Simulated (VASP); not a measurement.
# A VASP study of FeSi2 (Linzhiite) (PBEsol + U): structure first, properties next, part 2 of 8

What structure does FeSi2 (Linzhiite) take at this level, and what are its properties? The start is a cell from a database of measured crystal structures.

VASP 6.6.1, plane waves and PAW; the level of theory is named at each step.

So far. Step 2 (First try): Settings moved from the usual: NELM = 4 and NSW = 30.

## (3) Full relaxation (PBEsol + U) (continued)

Level of this step: PBEsol, DFT+U (Fe d 3 eV), spin-polarised from a ferromagnetic start (one magnetic atom a cell); plane waves and PAW (Fe, Si) (VASP).

From OUTCAR (step 3):

```text
ion  position               nearest neighbor table
   1  0.000  0.000  0.000-   2 2.35   3 2.35   2 2.35   3 2.35   2 2.35   3 2.35   2 2.35   3 2.35

  LATTYP: Found a simple tetragonal cell.
 ALAT       =     2.6840000000
 C/A-ratio  =     1.9105812221

 Subroutine GETGRP returns: Found 16 space group operations
 (whereof 16 operations were pure point group operations)

The static configuration has the point symmetry D_4h.

 Found     45 irreducible k-points:

   k-points           NKPTS =     45   k-points in BZ     NKDIM =     45   number of bands    NBANDS=     15

   dimension x,y,z NGX =    18 NGY =   18 NGZ =   36
   dimension x,y,z NGXF=    36 NGYF=   36 NGZF=   72

   ENCUT  =  400.0 eV  29.40 Ry    5.42 a.u.   4.38  4.38  8.36*2*pi/ulx,y,z

   NELECT =      16.0000    total number of electrons

 k-points in reciprocal lattice and weights: Automatic mesh
   0.00000000  0.00000000  0.00000000       0.003
   0.12500000  0.00000000  0.00000000       0.013
   0.25000000  0.00000000  0.00000000       0.013
   0.37500000  0.00000000  0.00000000       0.013
   0.50000000  0.00000000  0.00000000       0.006
   0.12500000  0.12500000  0.00000000       0.013
   0.25000000  0.12500000  0.00000000       0.025
   0.37500000  0.12500000  0.00000000       0.025
   0.50000000  0.12500000  0.00000000       0.013
[...]
0.50000000  0.37500000  0.40000000       0.025
   0.50000000  0.50000000  0.40000000       0.006

atom =   1  type =  1  l = 2

 onsite density matrix

spin component  1

  0.8027 -0.0000  0.0000 -0.0000 -0.0000
 -0.0000  0.7328  0.0000  0.0000 -0.0000
  0.0000  0.0000  0.6439  0.0000  0.0000
 -0.0000  0.0000  0.0000  0.7328  0.0000
 -0.0000 -0.0000  0.0000  0.0000  0.4208

spin component  2

  0.8060 -0.0000  0.0000  0.0000 -0.0000
 -0.0000  0.7487  0.0000  0.0000  0.0000
  0.0000  0.0000  0.6982  0.0000  0.0000
  0.0000  0.0000  0.0000  0.7487  0.0000
 -0.0000  0.0000  0.0000  0.0000  0.5598

 occupancies and eigenvectors

  o =  0.4208  v =  0.0000 -0.0000 -0.0000 -0.0000 -1.0000  0.0000  0.0000  0.0000  0.0000  0.0000      0.0000  0.0000  0.0000  0.0000  0.0000  0.0000  0.0000  0.0000  0.0000  0.0000
  o =  0.5598  v =  0.0000  0.0000  0.0000  0.0000  0.0000  0.0000 -0.0000  0.0000  0.0000 -1.0000      0.0000  0.0000  0.0000  0.0000  0.0000  0.0000  0.0000  0.0000  0.0000  0.0000
  o =  0.6439  v =  0.0000 -0.0000  1.0000 -0.0000 -0.0000  0.0000  0.0000  0.0000  0.0000  0.0000      0.0000  0.0000  0.0000  0.0000  0.0000  0.0000  0.0000  0.0000  0.0000  0.0000
  o =  0.6982  v =  0.0000  0.0000  0.0000  0.0000  0.0000  0.0000  0.0000  1.0000 -0.0000  0.0000      0.0000  0.0000  0.0000  0.0000  0.0000  0.0000  0.0000  0.0000  0.0000  0.0000
  o =  0.7328  v =  0.0000  0.9786  0.0000 -0.2056 -0.0000  0.0000  0.0000  0.0000  0.0000  0.0000      0.0000  0.0000  0.0000  0.0000  0.0000  0.0000  0.0000  0.0000  0.0000  0.0000
  o =  0.7328  v =  0.0000 -0.2056 -0.0000 -0.9786  0.0000  0.0000  0.0000  0.0000  0.0000  0.0000      0.0000  0.0000  0.0000  0.0000  0.0000  0.0000  0.0000  0.0000  0.0000  0.0000
  o =  0.7487  v =  0.0000  0.0000  0.0000  0.0000  0.0000  0.0000  0.9985 -0.0000 -0.0538 -0.0000      0.0000  0.0000  0.0000  0.0000  0.0000  0.0000  0.0000  0.0000  0.0000  0.0000
  o =  0.7487  v =  0.0000  0.0000  0.0000  0.0000  0.0000  0.0000  0.0538  0.0000  0.9985  0.0000      0.0000  0.0000  0.0000  0.0000  0.0000  0.0000  0.0000  0.0000  0.0000  0.0000
  o =  0.8027  v =  1.0000  0.0000  0.0000  0.0000  0.0000  0.0000  0.0000  0.0000  0.0000  0.0000      0.0000  0.0000  0.0000  0.0000  0.0000  0.0000  0.0000  0.0000  0.0000  0.0000
  o =  0.8060  v =  0.0000  0.0000  0.0000  0.0000  0.0000  1.0000  0.0000  0.0000  0.0000  0.0000      0.0000  0.0000  0.0000  0.0000  0.0000  0.0000  0.0000  0.0000  0.0000  0.0000

 average (electrostatic) potential at core
       1 -38.6500       2 -79.4714       3 -79.4714

 E-fermi :  10.1673

 spin component 1
 k-point     1 :       0.0000    0.0000    0.0000
  band No.  band energies     occupation
    ...
      4       7.0697      1.00000
      5       8.4456      1.00000
      6       8.4456      1.00000
      7       8.5536      1.00000
      8       9.0531      1.00000
      9      14.9697      0.00000
     10      14.9697      0.00000
     11      16.7475      0.00000
     12      17.5131      0.00000
     13      18.3166      0.00000
    ...

 k-point     2 :       0.1250    0.0000    0.0000
  band No.  band energies     occupation
    ...
      4       7.0029      1.00000
      5       8.1736      1.00000
      6       8.5047      1.00000
      7       8.5280      1.00000
      8       8.7869      1.00000
      9      12.6541      0.00000
     10      15.3926      0.00000
     11      16.4378      0.00000
     12      17.1473      0.00000
     13      17.9633      0.00000
    ...

 k-point     3 :       0.2500    0.0000    0.0000
  band No.  band energies     occupation
    ...
      4       6.1194      1.00000
      5       7.5108      1.00000
      6       8.2315      1.00000
      7       8.3013      1.00000
      8       8.6512      1.00000
      9      10.7898      0.00000
     10      14.0204      0.00000
     11      15.8760      0.00000
     12      16.4787      0.00000
     13      18.1724      0.00000
    ...

 k-point     4 :       0.3750    0.0000    0.0000
  band No.  band energies     occupation
    ...
      4       4.6348      1.00000
      5       6.7421      1.00000
      6       7.7588      1.00000
      7       7.8508      1.00000
      8       8.8037      1.00000
      9      10.5381      0.00000
     10      12.2645      0.00000
     11      13.6195      0.00000
     12      17.9412      0.00000
     13      18.2008      0.00000
    ...

 k-point     5 :       0.5000    0.0000    0.0000
  band No.  band energies     occupation
    ...
      4       5.7071      1.00000
      5       6.3262      1.00000
      6       7.1605      1.00000
      7       7.5802      1.00000
      8       8.8684      1.00000
      9      10.5802      0.00000
     10      11.6228      0.00000
     11      12.8641      0.00000
     12      18.1867      0.00000
     13      19.0051      0.00000
    ...

 k-point     6 :       0.1250    0.1250    0.0000
  band No.  band energies     occupation
    ...
      4       7.0177      1.00000
      5       7.9054      1.00000
      6       8.3264      1.00000
      7       8.5943      1.00000
      8       8.6610      1.00000
      9      12.5546      0.00000
     10      13.4657      0.00000
     11      16.1620      0.00000
     12      17.4861      0.00000
     13      18.1437      0.00000
    ...

  Total       -0.0076531     -0.0076531     -0.0274985      0.0000000      0.0000000      0.0000000
  in kB       -0.3404334     -0.3404334     -1.2232218      0.0000000      0.0000000      0.0000000
  external PRESSURE =      -0.6346962 kB  Pullay stress =       0.0000000 kB

  energy-cutoff  :      400.00
  volume of cell :       36.02
      direct lattice vectors                 reciprocal lattice vectors
     2.658761913  0.000000000 -0.000000000     0.376114911  0.000000000 -0.000000000
     0.000000000  2.658761913  0.000000000     0.000000000  0.376114911  0.000000000
     0.000000000  0.000000000  5.095133270     0.000000000  0.000000000  0.196265720

 POSITION                                       TOTAL-FORCE (eV/Angst)
 -----------------------------------------------------------------------------------
      0.00000      0.00000     -0.00000         0.000000      0.000000      0.000000
      1.32938      1.32938      1.37903         0.000000     -0.000000      0.001804
      1.32938      1.32938      3.71610        -0.000000     -0.000000     -0.001804
 -----------------------------------------------------------------------------------
    total drift:                               -0.000000      0.000000     -0.000000

  FREE ENERGIE OF THE ION-ELECTRON SYSTEM (eV)
  ---------------------------------------------------
  free  energy   TOTEN  =       -18.8481070278 eV

  energy  without entropy=      -18.8476390565  energy(sigma->0) =      -18.84787304

 reached required accuracy - stopping structural energy minimisation

 total charge
# of ion       s       p       d       tot
------------------------------------------
    1        0.474   0.728   6.847   8.049
    2        0.732   0.901   0.000   1.633
    3        0.732   0.901   0.000   1.633
--------------------------------------------------
tot          1.938   2.530   6.847  11.315

 magnetization (x)
# of ion       s       p       d       tot
------------------------------------------
    1        0.002   0.005  -0.229  -0.222
    2        0.002   0.006   0.000   0.008
    3        0.002   0.006   0.000   0.008
--------------------------------------------------
tot          0.006   0.017  -0.229  -0.206

[... 6 further parts left out ...]
```

CONTCAR:

```
FeSi2
   1.00000000000000
     2.6587619129782287    0.0000000000000000   -0.0000000000000000
     0.0000000000000000    2.6587619129782287    0.0000000000000000
     0.0000000000000000    0.0000000000000000    5.0951332701872181
  Fe              Si
     1     2
Direct
     0.0000000000000000    0.0000000000000000    0.0000000000000000
     0.5000000000000000    0.5000000000000000    0.2706572248853412
     0.5000000000000000    0.5000000000000000    0.7293427751146587
```

The cell holds one magnetic atom, so no antiferromagnetic order fits into it. The k-mesh is coarse for a metal. A U on the itinerant d states of such a compound is hard to justify; it moves the bands at the Fermi level. The PAW data sets were made with PBE, which is usual practice but a small mismatch for other functionals. The run keeps the 16 symmetry operations of its start, so it cannot find a distortion of lower symmetry.

The steps of the relaxation:

| step | energy less that of the first step (eV) | largest force (eV/Å) | pressure (GPa) | volume (Å³) |
| --- | --- | --- | --- | --- |
| 1 | 0.0000 | 0.0148 | -4.90 | 36.94 |
| 2 | 0.0082 | 0.2596 | 6.75 | 34.96 |
| 3 | -0.0141 | 0.1021 | -0.07 | 36.05 |
| 4 | -0.0141 | 0.1046 | -0.02 | 36.03 |
| 5 | -0.0146 | 0.0254 | 0.16 | 35.99 |
| 6 | -0.0146 | 0.0082 | 0.08 | 35.99 |
| 7 | -0.0146 | 0.0018 | -0.06 | 36.02 |

| conventional cell, symmetrised | before | after | change |
| --- | --- | --- | --- |
| a (Å) | 2.684 | 2.659 | -0.9 % |
| b (Å) | 2.684 | 2.659 | -0.9 % |
| c (Å) | 5.128 | 5.095 | -0.6 % |
| volume (Å³/atom) | 12.31 | 12.01 | -2.5 % |

Final coordinates:

```xyz
3
Lattice="2.6588 0.0000 0.0000 0.0000 2.6588 0.0000 0.0000 0.0000 5.0951" Properties=species:S:1:pos:R:3 pbc="T T T"
Fe    0.0000    0.0000    0.0000
Si    1.3294    1.3294    1.3790
Si    1.3294    1.3294    3.7161
```

This step gave:

* electrons: 16
* bands: 15
* irreducible k-points: 45
* symmetry operations: 16
* free energy (TOTEN): -18.85 eV
* energy at zero smearing: -18.85 eV
* Fermi energy: 10.17 eV
* pressure: -0.06347 GPa
* moment of the cell, from the last line of the log: -0.1996 μB
* metallic: yes
* SCF cycles over all ionic steps: 60

Spin moment in the PAW sphere by atom:

| atom | spin moment in the PAW sphere (μB) |
| --- | --- |
| Fe1 | -0.222 |
| Si2 | 0.008 |
| Si3 | 0.008 |

It ends with a largest force of 0.002 eV/Å and a pressure of -0.06 GPa. The volume lies -2.5 % from that of the database's start, which holds the thermal and zero-point expansion of its experiment.

Wall times in the study that this comes from, which may hold more runs than are used here (VASP, PBEsol+U, spin-polarised, FeSi2, 3 atoms, cutoff 400 eV), all on 2 MPI ranks of AMD EPYC 7R43 (Zen 3), shared host:

| run | k-mesh | runs | wall time |
| --- | --- | --- | --- |
| cell relaxation | 8×8×5 | 2 | 48 to 99 s each |
| SCF | 8×8×5 | 1 | 39 s |
| SCF and bands | 8×8×5 | 1 | 89 s |
| SCF and DOS | 12×12×7 | 1 | 2 min |
| finite displacements | 14×14×8 | 1 | 13 min |

[end of part 2 of 8]

[Lines on the potential files, build, host, timing and source positions are cut from VASP's logs without a mark.]

[Logs are printed without paths, hosts, clocks, repeated set-up lines and the standing remarks that a program may print on its own settings, such as how far it seeks lower states.]

[Hosts, paths, dates, database ids (printed as entryN), source tags and the programs' standing remarks are cut or masked in the printed files.]

[A measured line is paired with the nearest computed mode of its activity, which favours agreement.]

[In band tables of VASP the shares of atoms and orbitals are scaled to a sum of 1 inside the atoms' spheres.]
